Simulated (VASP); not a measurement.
KMgH3, 5 atoms in the cell. The structure is monoclinic, space group Pm (No. 6). The conventional cell has a = 3.975 Å, b = 3.975 Å, c = 3.975 Å, α = 90.00°, β = 90.00°, γ = 90.00°. Around K (site symmetry m) lie 12 H at 2.76 to 2.86 Å. Mg (site symmetry m) has 6 H at 1.86 to 2.12 Å as nearest neighbours. H (site symmetry m) is surrounded by 2 Mg at 1.98 to 2.00 Å. H (site symmetry m) is surrounded by 2 Mg at 1.86 to 2.12 Å. Around H (site symmetry m) lie 2 Mg at 1.99 Å.  The cell isn't the ideal one: mode 4 frozen in at -0.033 Å and mode 14 at -0.127 Å (largest displacements).

* Program: VASP 6.6.1
* Task: single point
* Functional: PBEsol
* Potentials or basis: VASP PAW PBE potentials, release 64 (K_sv, Mg, H)
* Cutoff: 520 eV
* k mesh: 8 × 8 × 8
* Occupations: gaussian, width 0.05 eV
* Spin: no spin polarisation
* Dipole correction: no
* Further INCAR settings: ALGO = Fast; EDIFF = 1e-06; NBANDS = 15

Potentials or basis: VASP PAW PBE potentials, release 64 (K_sv, Mg, H).

The run is started by

```bash
$ cat potpaw_PBE.64/K_sv/POTCAR potpaw_PBE.64/Mg/POTCAR potpaw_PBE.64/H/POTCAR > POTCAR
$ mpirun -np 1 vasp_std > vasp.out
```

Hardware: 1 thread of Intel(R) Xeon(R) 6975P-C (Granite Rapids), on a shared host.

Estimate the wall time of this run.

It took 120 s on 1 thread of Intel(R) Xeon(R) 6975P-C (Granite Rapids) (shared host), peak memory 0.3 GiB. Counts: scf iterations 17, k points 170.
